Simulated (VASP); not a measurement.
# BN: what each functional gives, and what it costs, part 4 of 8

Wanted: bands and gap of BN from one functional after another. LASPH is on for some levels and off for others; the table marks which. The start is a cell from a database of measured crystal structures.

VASP 6.6.1, plane waves and PAW; the level of theory is named at each step.

So far, least gap on mesh and path (eV): step 2 (bands, level LDA) 4.05; step 3 (bands, level PBEsol) 4.12; step 4 (bands, level PBE) 4.23; step 5 (bands, level r2SCAN) 4.84; step 6 (bands, level TB-mBJ) 6.00.

## 7. Bands with SCAN

This step: SCAN; plane waves and PAW (B, N) (VASP 6.6.1).

SCAN adds the kinetic-energy density; it is numerically more delicate than r2SCAN.

Contents of INCAR:

```
SYSTEM = BN
PREC = Accurate
ENCUT = 520
EDIFF = 1E-06
NELM = 100
ISMEAR = 0
SIGMA = 0.02
LREAL = .FALSE.
ALGO = Normal
METAGGA = SCAN
LASPH = .TRUE.
NBANDS = 22
LORBIT = 11
LWAVE = .FALSE.
LCHARG = .FALSE.
KPAR = 8
```

Contents of POSCAR:

```
BN
1.0
    2.5039900000      0.0000000000      0.0000000000
   -1.2519950000      2.1685189508      0.0000000000
    0.0000000000      0.0000000000      6.6612000000
B N
2 2
Direct
    0.3333333333      0.6666666667      0.2500000000
    0.6666666667      0.3333333333      0.7500000000
    0.3333333333      0.6666666667      0.7500000000
    0.6666666667      0.3333333333      0.2500000000
```

Contents of KPOINTS:

```
Automatic mesh
0
Gamma
6 6 2
0 0 0
```

Contents of KPOINTS_OPT:

```
Line mode
16
Line-mode
Reciprocal
  0.00000000   0.00000000   0.00000000 GAMMA
  0.50000000   0.00000000   0.00000000 M

  0.50000000   0.00000000   0.00000000 M
  0.33333333   0.33333333   0.00000000 K

  0.33333333   0.33333333   0.00000000 K
  0.00000000   0.00000000   0.00000000 GAMMA

  0.00000000   0.00000000   0.00000000 GAMMA
  0.00000000   0.00000000   0.50000000 A

  0.00000000   0.00000000   0.50000000 A
  0.50000000   0.00000000   0.50000000 L

  0.50000000   0.00000000   0.50000000 L
  0.33333333   0.33333333   0.50000000 H

  0.33333333   0.33333333   0.50000000 H
  0.00000000   0.00000000   0.50000000 A

  0.50000000   0.00000000   0.50000000 L
  0.50000000   0.00000000   0.00000000 M

  0.33333333   0.33333333   0.00000000 K
  0.33333333   0.33333333   0.50000000 H
```

Potentials, in the order of the species: B and N (PBE family, release 64).

Started as:

```
$ mpirun -np 8 vasp_std
```

Numbers of over 12 decimals in the logs are rounded to 6 here.

Log:

```text
[... set-up lines as in an earlier step ...]
 entering main loop
       N       E                     dE             d eps       ncg     rms          rms(c)
DAV:   1     0.356324528560E+02    0.35632E+02   -0.77531E+03   616   0.691E+02
DAV:   2    -0.451484803327E+02   -0.80781E+02   -0.75233E+02   816   0.188E+02
DAV:   3    -0.477546278112E+02   -0.26061E+01   -0.25870E+01   776   0.300E+01
DAV:   4    -0.477665778378E+02   -0.11950E-01   -0.11949E-01   690   0.224E+00
[...]
DAV:  14    -0.393034849731E+02    0.21873E-05   -0.36971E-07   540   0.485E-03    0.617E-03
DAV:  15    -0.393034872969E+02   -0.23238E-05   -0.81300E-08   344   0.304E-03    0.144E-03
DAV:  16    -0.393034877472E+02   -0.45030E-06   -0.36595E-08   314   0.114E-03
   1 F= -.39303488E+02 E0= -.39303488E+02  d E =-.176284E-54
 Start KPOINTS_OPT (optional k-point list driver)
k-point batch [1-14\144]
       N       E                     dE             ncg
DAV:   1     0.549037354592E+02   -0.42970E+04      616
DAV:   2    -0.113302511475E+04   -0.11879E+04      814
DAV:   3    -0.117306674718E+04   -0.40042E+02      756
DAV:   4    -0.117319063188E+04   -0.12388E+00      676
DAV:   5    -0.117319103773E+04   -0.40585E-03      772
DAV:   6    -0.117319104023E+04   -0.24988E-05      696
DAV:   7    -0.117319104025E+04   -0.18636E-07      646
[...]
k-point batch [141-144\144]
       N       E                     dE             ncg
DAV:   1     0.857616122446E+04   -0.35607E+04      176
DAV:   2     0.829951896646E+04   -0.27664E+03      220
DAV:   3     0.829149459291E+04   -0.80244E+01      224
DAV:   4     0.829146676575E+04   -0.27827E-01      188
DAV:   5     0.829146665978E+04   -0.10598E-03      208
DAV:   6     0.829146665922E+04   -0.56211E-06      210
```

Run time: 50 s. Hardware: 8 MPI ranks of AMD EPYC 7R43, shared host; peak memory 1.1 GiB.

From OUTCAR (step 7):

```text
  Total       -0.5634294     -0.5634294      0.0617743      0.0000000     -0.0000000      0.0000000
  in kB      -24.9575403    -24.9575403      2.7363394      0.0000000     -0.0000000      0.0000000
  external PRESSURE =     -15.7262470 kB  Pullay stress =       0.0000000 kB

 POSITION                                       TOTAL-FORCE (eV/Angst)
 -----------------------------------------------------------------------------------
     -0.00000      1.44568      1.66530        -0.000000      0.000000      0.000000
      1.25200      0.72284      4.99590         0.000000     -0.000000      0.000000
     -0.00000      1.44568      4.99590         0.000000     -0.000000      0.000000
      1.25200      0.72284      1.66530        -0.000000      0.000000      0.000000
 -----------------------------------------------------------------------------------
    total drift:                               -0.000000      0.000000      0.000000

  FREE ENERGIE OF THE ION-ELECTRON SYSTEM (eV)
  ---------------------------------------------------
  free  energy   TOTEN  =       -39.3034877472 eV

  energy  without entropy=      -39.3034877472  energy(sigma->0) =      -39.30348775

[... 2 parts as in an earlier step ...]

[... 1 further part left out ...]
[key lines of the parts left out:]
E-fermi :   2.1757
```

The electronic bands at the labelled points (eV, zero at the valence-band top; v1 is the highest filled band, c1 the lowest empty one):

| point | v4 | v3 | v2 | v1 | c1 | c2 | c3 | c4 |
| --- | --- | --- | --- | --- | --- | --- | --- | --- |
| Γ | -1.40 | -1.40 | -1.37 | -1.37 | 5.50 | 10.91 | 12.27 | 12.27 |
| 0.53 of the way | -4.50 | -3.25 | -3.19 | -2.58 | 7.63 | 9.10 | 9.71 | 11.17 |
| M | -4.34 | -4.27 | -1.49 | -0.48 | 4.74 | 6.19 | 10.12 | 10.59 |
| 0.53 of the way | -5.92 | -5.84 | -0.99 | -0.18 | 5.06 | 6.00 | 12.05 | 12.96 |
| K | -7.54 | -7.54 | -0.12 | -0.12 | 5.43 | 5.43 | 11.15 | 13.93 |
| 0.47 of the way | -4.39 | -4.33 | -3.90 | -2.06 | 8.43 | 8.71 | 8.73 | 13.16 |
| Γ | -1.40 | -1.40 | -1.37 | -1.37 | 5.50 | 10.91 | 12.27 | 12.27 |
| 0.47 of the way | -1.40 | -1.40 | -1.37 | -1.37 | 6.13 | 10.01 | 12.28 | 12.28 |
| A | -1.39 | -1.39 | -1.39 | -1.39 | 7.97 | 7.97 | 12.33 | 12.33 |
| 0.47 of the way | -4.02 | -4.02 | -2.92 | -2.92 | 8.73 | 8.73 | 11.22 | 11.22 |
| L | -4.31 | -4.31 | -0.97 | -0.97 | 5.22 | 5.22 | 10.55 | 10.55 |
| 0.47 of the way | -5.57 | -5.57 | -0.64 | -0.64 | 5.30 | 5.30 | 12.41 | 12.41 |
| H | -7.55 | -7.55 | -0.04 | -0.04 | 5.20 | 5.20 | 12.42 | 12.42 |
| 0.47 of the way | -4.37 | -4.37 | -3.05 | -3.05 | 8.30 | 8.30 | 11.56 | 11.56 |
| A | -1.39 | -1.39 | -1.39 | -1.39 | 7.97 | 7.97 | 12.33 | 12.33 |
| jump to L | -4.31 | -4.31 | -0.97 | -0.97 | 5.22 | 5.22 | 10.55 | 10.55 |
| 0.47 of the way | -4.33 | -4.29 | -1.32 | -0.64 | 4.85 | 5.81 | 10.33 | 10.60 |
| M | -4.34 | -4.27 | -1.49 | -0.48 | 4.74 | 6.19 | 10.12 | 10.59 |
| jump to K | -7.54 | -7.54 | -0.12 | -0.12 | 5.43 | 5.43 | 11.15 | 13.93 |
| 0.47 of the way | -7.54 | -7.54 | -0.08 | -0.08 | 5.33 | 5.33 | 11.44 | 13.82 |
| H | -7.55 | -7.55 | -0.04 | -0.04 | 5.20 | 5.20 | 12.42 | 12.42 |

Of the projections kept (B, N), the largest for each band there; the rest of the weight can lie on other orbitals:

| point | v4 | v3 | v2 | v1 | c1 | c2 | c3 | c4 |
| --- | --- | --- | --- | --- | --- | --- | --- | --- |
| Γ | N 0.70 | N 0.70 | N 0.70 | N 0.70 | N 0.99 | N 0.98 | B 0.83 | B 0.83 |
| M | N 0.59 | N 0.59 | N 0.84 | N 0.93 | B 0.99 | B 0.73 | B 0.54 | B 0.72 |
| K | B 0.52 | B 0.52 | N 0.99 | N 0.99 | B 0.95 | B 0.95 | - | N 0.80 |
| Γ | N 0.70 | N 0.70 | N 0.70 | N 0.70 | N 0.99 | N 0.98 | B 0.83 | B 0.83 |
| A | N 0.70 | N 0.70 | N 0.70 | N 0.70 | N 0.96 | N 0.96 | B 0.82 | B 0.82 |
| L | N 0.59 | N 0.59 | N 0.88 | N 0.88 | B 0.87 | B 0.87 | B 0.67 | B 0.67 |

The electronic bands as a text plot (rows in eV, shown from -8.0 to 10.6 only):

```
   10.2 |   +   +++         ++             +               +++
    9.4 |    +++          +       +
    8.6 |     +            +          +++             ++++
    7.8 |    +++          +        +++   +           +    +
    7.1 |   +            +  ++                      +
    6.3 |  +   ++++++   ++    +   +       +                  +
    5.5 |++     +    ++++      +++         +++++++++       ++ +++
    4.8 |        ++++                                       ++
    4.0 |
    3.2 |
    2.4 |
    1.7 |
    0.9 |
    0.1 |           *****                       **            ***
   -0.7 |       ****** * *                  ****  **       ***
   -1.4 |**    * ***    * *    *******    **              * **
   -2.2 | ** ** *        * *  **     **             **  **
   -3.0 |  *** *          * **         ***             **
   -3.7 | **  **           * ***      *****           **
   -4.5 |*  **  ***       ***   ***   *    ***         **  ***
   -5.3 |   *      *      * **     *** *      *     ***  **
   -6.1 |*** **     *    * *  *****     *
   -6.8 |     *      *  * *              *     *  ** *
   -7.6 |      *      ** *                      **  *         ***
         Γ       M    K         Γ  A        L    H        A|LM|KH
```

The gap is 4.74 eV, indirect. Against LDA that is +0.70 eV; this run took 4.4 times the core time.

## 8. Starting orbitals for the hybrid

This step: PBE; plane waves and PAW (B, N) (VASP 6.6.1).

A hybrid converges badly from random orbitals, so a cheap semilocal run writes a WAVECAR on the same mesh first.

Contents of INCAR:

```
SYSTEM = BN
PREC = Accurate
ENCUT = 520
EDIFF = 1E-05
NELM = 100
ISMEAR = 0
SIGMA = 0.02
LREAL = .FALSE.
ALGO = Normal
GGA = PE
NBANDS = 14
LORBIT = 11
LWAVE = .TRUE.
LCHARG = .FALSE.
KPAR = 8
```

POSCAR is that of step 7.

KPOINTS is that of step 7.

Started as:

```
$ mpirun -np 8 vasp_std
```

Log:

```text
[... set-up lines as in an earlier step ...]
 entering main loop
       N       E                     dE             d eps       ncg     rms          rms(c)
DAV:   1     0.583614507751E+02    0.58361E+02   -0.82080E+03   392   0.106E+03
DAV:   2    -0.345618744302E+02   -0.92923E+02   -0.81381E+02   524   0.241E+02
DAV:   3    -0.386837884566E+02   -0.41219E+01   -0.41031E+01   536   0.525E+01
DAV:   4    -0.387175766294E+02   -0.33788E-01   -0.33785E-01   434   0.525E+00
DAV:   5    -0.387179584068E+02   -0.38178E-03   -0.38166E-03   536   0.537E-01    0.113E+01
DAV:   6    -0.355117159715E+02    0.32062E+01   -0.64122E+00   470   0.200E+01    0.508E+00
DAV:   7    -0.352266961118E+02    0.28502E+00   -0.51566E-01   476   0.584E+00    0.314E+00
DAV:   8    -0.351497569034E+02    0.76939E-01   -0.26336E-01   458   0.361E+00    0.431E-01
DAV:   9    -0.351460801921E+02    0.36767E-02   -0.14322E-02   428   0.986E-01    0.191E-01
DAV:  10    -0.351470043015E+02   -0.92411E-03   -0.12472E-03   434   0.288E-01    0.339E-02
DAV:  11    -0.351471069027E+02   -0.10260E-03   -0.11656E-04   494   0.926E-02    0.252E-02
DAV:  12    -0.351471140972E+02   -0.71945E-05   -0.29209E-05   410   0.421E-02
   1 F= -.35147114E+02 E0= -.35147114E+02  d E =-.647781E-31
 writing wavefunctions
```

Run time: 3.2 s. Hardware: 8 MPI ranks; peak memory 0.96 GiB; 19 s of CPU time.

From OUTCAR (step 8):

```text
   k-points           NKPTS =     14   k-points in BZ     NKDIM =     14   number of bands    NBANDS=     14

   NELECT =      16.0000    total number of electrons

 E-fermi :   2.4072

 k-point     1 :       0.0000    0.0000    0.0000
  band No.  band energies     occupation
    ...
      4      -1.8623      2.00000
      5       0.9227      2.00000
      6       0.9227      2.00000
      7       0.9587      2.00000
      8       0.9587      2.00000
      9       7.4905      0.00000
     10      12.5276      0.00000
     11      13.8058      0.00000
     12      13.8058      0.00000
     13      13.9265      0.00000
    ...

  Total        0.8667945      0.8667945      0.6222277      0.0000000     -0.0000000     -0.0000000
  in kB       38.3953351     38.3953351     27.5620578      0.0000000     -0.0000000     -0.0000000
  external PRESSURE =      34.7842427 kB  Pullay stress =       0.0000000 kB

 POSITION                                       TOTAL-FORCE (eV/Angst)
 -----------------------------------------------------------------------------------
     -0.00000      1.44568      1.66530         0.000000     -0.000000      0.000000
      1.25200      0.72284      4.99590        -0.000000      0.000000      0.000000
     -0.00000      1.44568      4.99590         0.000000     -0.000000      0.000000
      1.25200      0.72284      1.66530        -0.000000      0.000000      0.000000
 -----------------------------------------------------------------------------------
    total drift:                               -0.000000      0.000000      0.000000

  FREE ENERGIE OF THE ION-ELECTRON SYSTEM (eV)
  ---------------------------------------------------
  free  energy   TOTEN  =       -35.1471140972 eV

  energy  without entropy=      -35.1471140972  energy(sigma->0) =      -35.14711410

[... 8 parts as in an earlier step ...]

[... 8 further parts left out ...]
```

The gap is read on the k-mesh alone, so it is an upper bound where the band edges lie off the mesh.

A gap read on the k-mesh alone can miss the band edges.

This step gave:

* SCF cycles: 12
* bands: 14
* free energy (TOTEN): -35.15 eV
* Fermi energy: 2.407 eV
* pressure: 3.478 GPa
* valence top at k: 0.3333, 0.3333, 0.5
* least direct gap at k: 0.3333, 0.3333, 0.5
* gap on the k-mesh: 4.275 eV
* least direct gap on the k-mesh: 4.635 eV

## 9. Bands with HSE06

This step: HSE06; plane waves and PAW (B, N) (VASP 6.6.1).

HSE06 mixes in a quarter of exact exchange at short range, at far higher cost; in semiconductors this cures much of the gap error, while metals seldom gain.

Contents of INCAR:

```
SYSTEM = BN
PREC = Accurate
ENCUT = 520
EDIFF = 1E-06
NELM = 100
ISMEAR = 0
SIGMA = 0.02
LREAL = .FALSE.
ALGO = Normal
LHFCALC = .TRUE.
AEXX = 0.25
GGA = PE
HFSCREEN = 0.2
LASPH = .TRUE.
NBANDS = 14
PRECFOCK = Fast
LORBIT = 11
LWAVE = .FALSE.
LCHARG = .FALSE.
KPAR = 8
```

POSCAR is that of step 8.

KPOINTS is that of step 8.

Edit KPOINTS_OPT of step 7 so:

```diff
@@ -1,3 +1,3 @@
 Line mode
-16
+6
 Line-mode
```

The WAVECAR or CHGCAR of an earlier step is read.

Started as:

```
$ mpirun -np 8 vasp_std
```

Log:

```text
[banner, memory and clock lines left out]
running    8 mpi-ranks, on    1 nodes
[...]
[... a notice as in an earlier step ...]

 LDA part: xc-table for (Slater+PW92), standard interpolation
 found WAVECAR, reading the header
 POSCAR, INCAR and KPOINTS ok, starting setup
[...]
reading WAVECAR
 the WAVECAR file was read successfully
 initial charge from wavefunction
 entering main loop
       N       E                     dE             d eps       ncg     rms          rms(c)
DAV:   1    -0.408483029148E+02   -0.40848E+02   -0.38960E-01   422   0.636E+00    0.667E-01
DAV:   2    -0.408515248169E+02   -0.32219E-02   -0.86002E-03   464   0.739E-01    0.447E-01
DAV:   3    -0.408500409759E+02    0.14838E-02   -0.12780E-03   458   0.281E-01    0.258E-01
DAV:   4    -0.408497398666E+02    0.30111E-03   -0.39340E-04   440   0.154E-01    0.151E-01
DAV:   5    -0.408496536584E+02    0.86208E-04   -0.59529E-05   434   0.671E-02    0.854E-02
DAV:   6    -0.408496258232E+02    0.27835E-04   -0.20309E-05   458   0.417E-02    0.459E-02
[...]
DAV:   8    -0.408496165935E+02    0.21530E-05   -0.96775E-07   268   0.104E-02    0.140E-02
DAV:   9    -0.408496159382E+02    0.65533E-06   -0.40503E-07   208   0.686E-03
   1 F= -.40849616E+02 E0= -.40849616E+02  d E =-.630860E-31
 Start KPOINTS_OPT (optional k-point list driver)
k-point batch [1-14\54]
       N       E                     dE             ncg
DAV:   1    -0.805671230339E+02   -0.90882E+04      392
DAV:   2    -0.132783118345E+04   -0.12473E+04      522
DAV:   3    -0.143149776889E+04   -0.10367E+03      452
DAV:   4    -0.143294488721E+04   -0.14471E+01      500
DAV:   5    -0.143296125124E+04   -0.16364E-01      512
DAV:   6    -0.143296146500E+04   -0.21376E-03      500
DAV:   7    -0.143296146955E+04   -0.45481E-05      398
DAV:   8    -0.143296146971E+04   -0.16144E-06      376
[...]
k-point batch [43-54\54]
       N       E                     dE             ncg
DAV:   1    -0.563130752986E+02   -0.10048E+05      336
DAV:   2    -0.100500718605E+04   -0.94869E+03      432
DAV:   3    -0.106739427162E+04   -0.62387E+02      408
DAV:   4    -0.106818495922E+04   -0.79069E+00      420
DAV:   5    -0.106819127190E+04   -0.63127E-02      414
DAV:   6    -0.106819132139E+04   -0.49491E-04      408
DAV:   7    -0.106819132190E+04   -0.50924E-06      306
```

Elapsed: 2 min, on 8 MPI ranks; peak memory 1.9 GiB.

From OUTCAR (step 9):

```text
 POSITION                                       TOTAL-FORCE (eV/Angst)
 -----------------------------------------------------------------------------------
     -0.00000      1.44568      1.66530        -0.000000     -0.000000      0.000000
      1.25200      0.72284      4.99590        -0.000000      0.000000      0.000000
     -0.00000      1.44568      4.99590        -0.000000      0.000000     -0.000000
      1.25200      0.72284      1.66530         0.000000     -0.000000     -0.000000
 -----------------------------------------------------------------------------------
    total drift:                               -0.000000     -0.000000      0.000000

  FREE ENERGIE OF THE ION-ELECTRON SYSTEM (eV)
  ---------------------------------------------------
  free  energy   TOTEN  =       -40.8496159382 eV

  energy  without entropy=      -40.8496159382  energy(sigma->0) =      -40.84961594

[... 1 part as in an earlier step ...]

[... 2 further parts left out ...]
[key lines of the parts left out:]
E-fermi :   1.5815
```

The k-mesh is coarse for exact exchange; levels may shift by about 0.1 eV on a finer one.

Electronic bands along the path, in eV, zero at the valence-band top; v1 is the highest filled band, c1 the lowest empty one:

| point | v4 | v3 | v2 | v1 | c1 | c2 | c3 | c4 |
| --- | --- | --- | --- | --- | --- | --- | --- | --- |
| Γ | -1.60 | -1.60 | -1.56 | -1.56 | 6.41 | 12.00 | 13.29 | 13.31 |
| 0.60 of the way | -4.24 | -3.79 | -3.73 | -2.31 | 9.02 | 9.29 | 10.02 | 11.96 |
| M | -4.65 | -4.58 | -1.56 | -0.52 | 5.58 | 7.07 | 11.05 | 11.51 |
| 0.40 of the way | -5.66 | -5.58 | -1.25 | -0.31 | 5.77 | 6.97 | 12.29 | 12.99 |
| K | -7.98 | -7.98 | -0.10 | -0.10 | 6.27 | 6.27 | 12.02 | 14.88 |
| 0.40 of the way | -5.28 | -5.22 | -3.45 | -1.66 | 8.75 | 9.06 | 10.06 | 14.43 |
| Γ | -1.60 | -1.60 | -1.56 | -1.56 | 6.41 | 12.00 | 13.29 | 13.30 |
| 0.40 of the way | -1.60 | -1.60 | -1.57 | -1.57 | 6.89 | 11.28 | 13.31 | 13.31 |
| A | -1.58 | -1.58 | -1.58 | -1.58 | 8.95 | 8.95 | 13.36 | 13.36 |
| 0.60 of the way | -3.76 | -3.76 | -3.35 | -3.35 | 9.16 | 9.16 | 11.61 | 11.61 |
| L | -4.61 | -4.61 | -1.02 | -1.02 | 6.07 | 6.07 | 11.49 | 11.49 |
| 0.40 of the way | -5.62 | -5.62 | -0.75 | -0.75 | 6.14 | 6.14 | 12.94 | 12.94 |
| H | -7.99 | -7.99 | -0.03 | -0.03 | 6.04 | 6.04 | 13.30 | 13.30 |
| 0.40 of the way | -5.26 | -5.26 | -2.61 | -2.61 | 8.64 | 8.64 | 12.80 | 12.80 |
| A | -1.58 | -1.58 | -1.58 | -1.58 | 8.95 | 8.95 | 13.36 | 13.36 |
| jump to L | -4.61 | -4.61 | -1.02 | -1.02 | 6.07 | 6.07 | 11.49 | 11.49 |
| 0.40 of the way | -4.63 | -4.59 | -1.34 | -0.72 | 5.72 | 6.58 | 11.31 | 11.53 |
| M | -4.65 | -4.58 | -1.56 | -0.52 | 5.58 | 7.07 | 11.05 | 11.51 |
| jump to K | -7.98 | -7.98 | -0.10 | -0.10 | 6.27 | 6.27 | 12.02 | 14.88 |
| 0.40 of the way | -7.98 | -7.98 | -0.08 | -0.08 | 6.19 | 6.19 | 12.23 | 14.91 |
| H | -7.99 | -7.99 | -0.03 | -0.03 | 6.04 | 6.04 | 13.30 | 13.30 |

Of the projections kept (B, N), the largest for each band there; the rest of the weight can lie on other orbitals:

| point | v4 | v3 | v2 | v1 | c1 | c2 | c3 | c4 |
| --- | --- | --- | --- | --- | --- | --- | --- | --- |
| Γ | N 0.69 | N 0.69 | N 0.70 | N 0.70 | N 1.00 | N 0.98 | B 0.82 | B 0.82 |
| M | N 0.59 | N 0.59 | N 0.84 | N 0.93 | B 0.99 | B 0.75 | B 0.54 | B 0.72 |
| K | B 0.53 | B 0.53 | N 0.99 | N 0.99 | B 0.95 | B 0.95 | - | N 0.80 |
| Γ | N 0.69 | N 0.69 | N 0.70 | N 0.70 | N 1.00 | N 0.98 | B 0.83 | B 0.82 |
| A | N 0.69 | N 0.69 | N 0.69 | N 0.69 | N 0.96 | N 0.96 | B 0.82 | B 0.82 |
| L | N 0.59 | N 0.59 | N 0.88 | N 0.88 | B 0.87 | B 0.87 | B 0.67 | B 0.67 |

The electronic bands as a text plot (rows in eV, shown from -8.0 to 11.5 only):

```
   11.1 |   +    ++         ++             ++               ++
   10.3 |    ++++         ++      +
    9.5 |    ++           ++        ++++++            ++++
    8.6 |    ++           ++       +                ++    ++
    7.8 |   +  ++           ++    +
    7.0 | ++   ++++++   ++    ++          +       ++         +
    6.2 |+          ++++        ++         +++++++          + +++
    5.4 |        +++                                        ++
    4.6 |
    3.8 |
    3.0 |
    2.1 |
    1.3 |
    0.5 |
   -0.3 |        *********                     ***           ****
   -1.1 |      ** ***   **                 ****   **        *
   -1.9 |*** **  *        **  ********    *             **** *
   -2.7 | ***  **             **    ****            **  **
   -3.5 |   ***           ****          **            **
   -4.3 |*********            ****    **  ***         **    **
   -5.2 |         *       ****    * ****     *      ******
   -6.0 |   *      *               *          *           **
   -6.8 |*** **     *   **    *****     **     *  **
   -7.6 |            ***  **                    **  **        ***
         Γ       M    K         Γ  A        L    H        A|LM|KH
```

The gap is 5.58 eV, indirect. Against LDA that is +1.54 eV; this run took 11 times the core time, on fewer points of the path.

(Part 4 of 8 ends here.)

[Lines on the potential files, build, host, timing and source positions are cut from VASP's logs without a mark.]

[Logs are printed without paths, hosts, clocks, repeated set-up lines and the standing remarks that a program may print on its own settings, such as how far it seeks lower states.]

[Hosts, paths, dates, database ids (printed as entryN), source tags and the programs' standing remarks are cut or masked in the printed files.]

[A measured line is paired with the nearest computed mode of its activity, which favours agreement.]

[In band tables of VASP the shares of atoms and orbitals are scaled to a sum of 1 inside the atoms' spheres.]
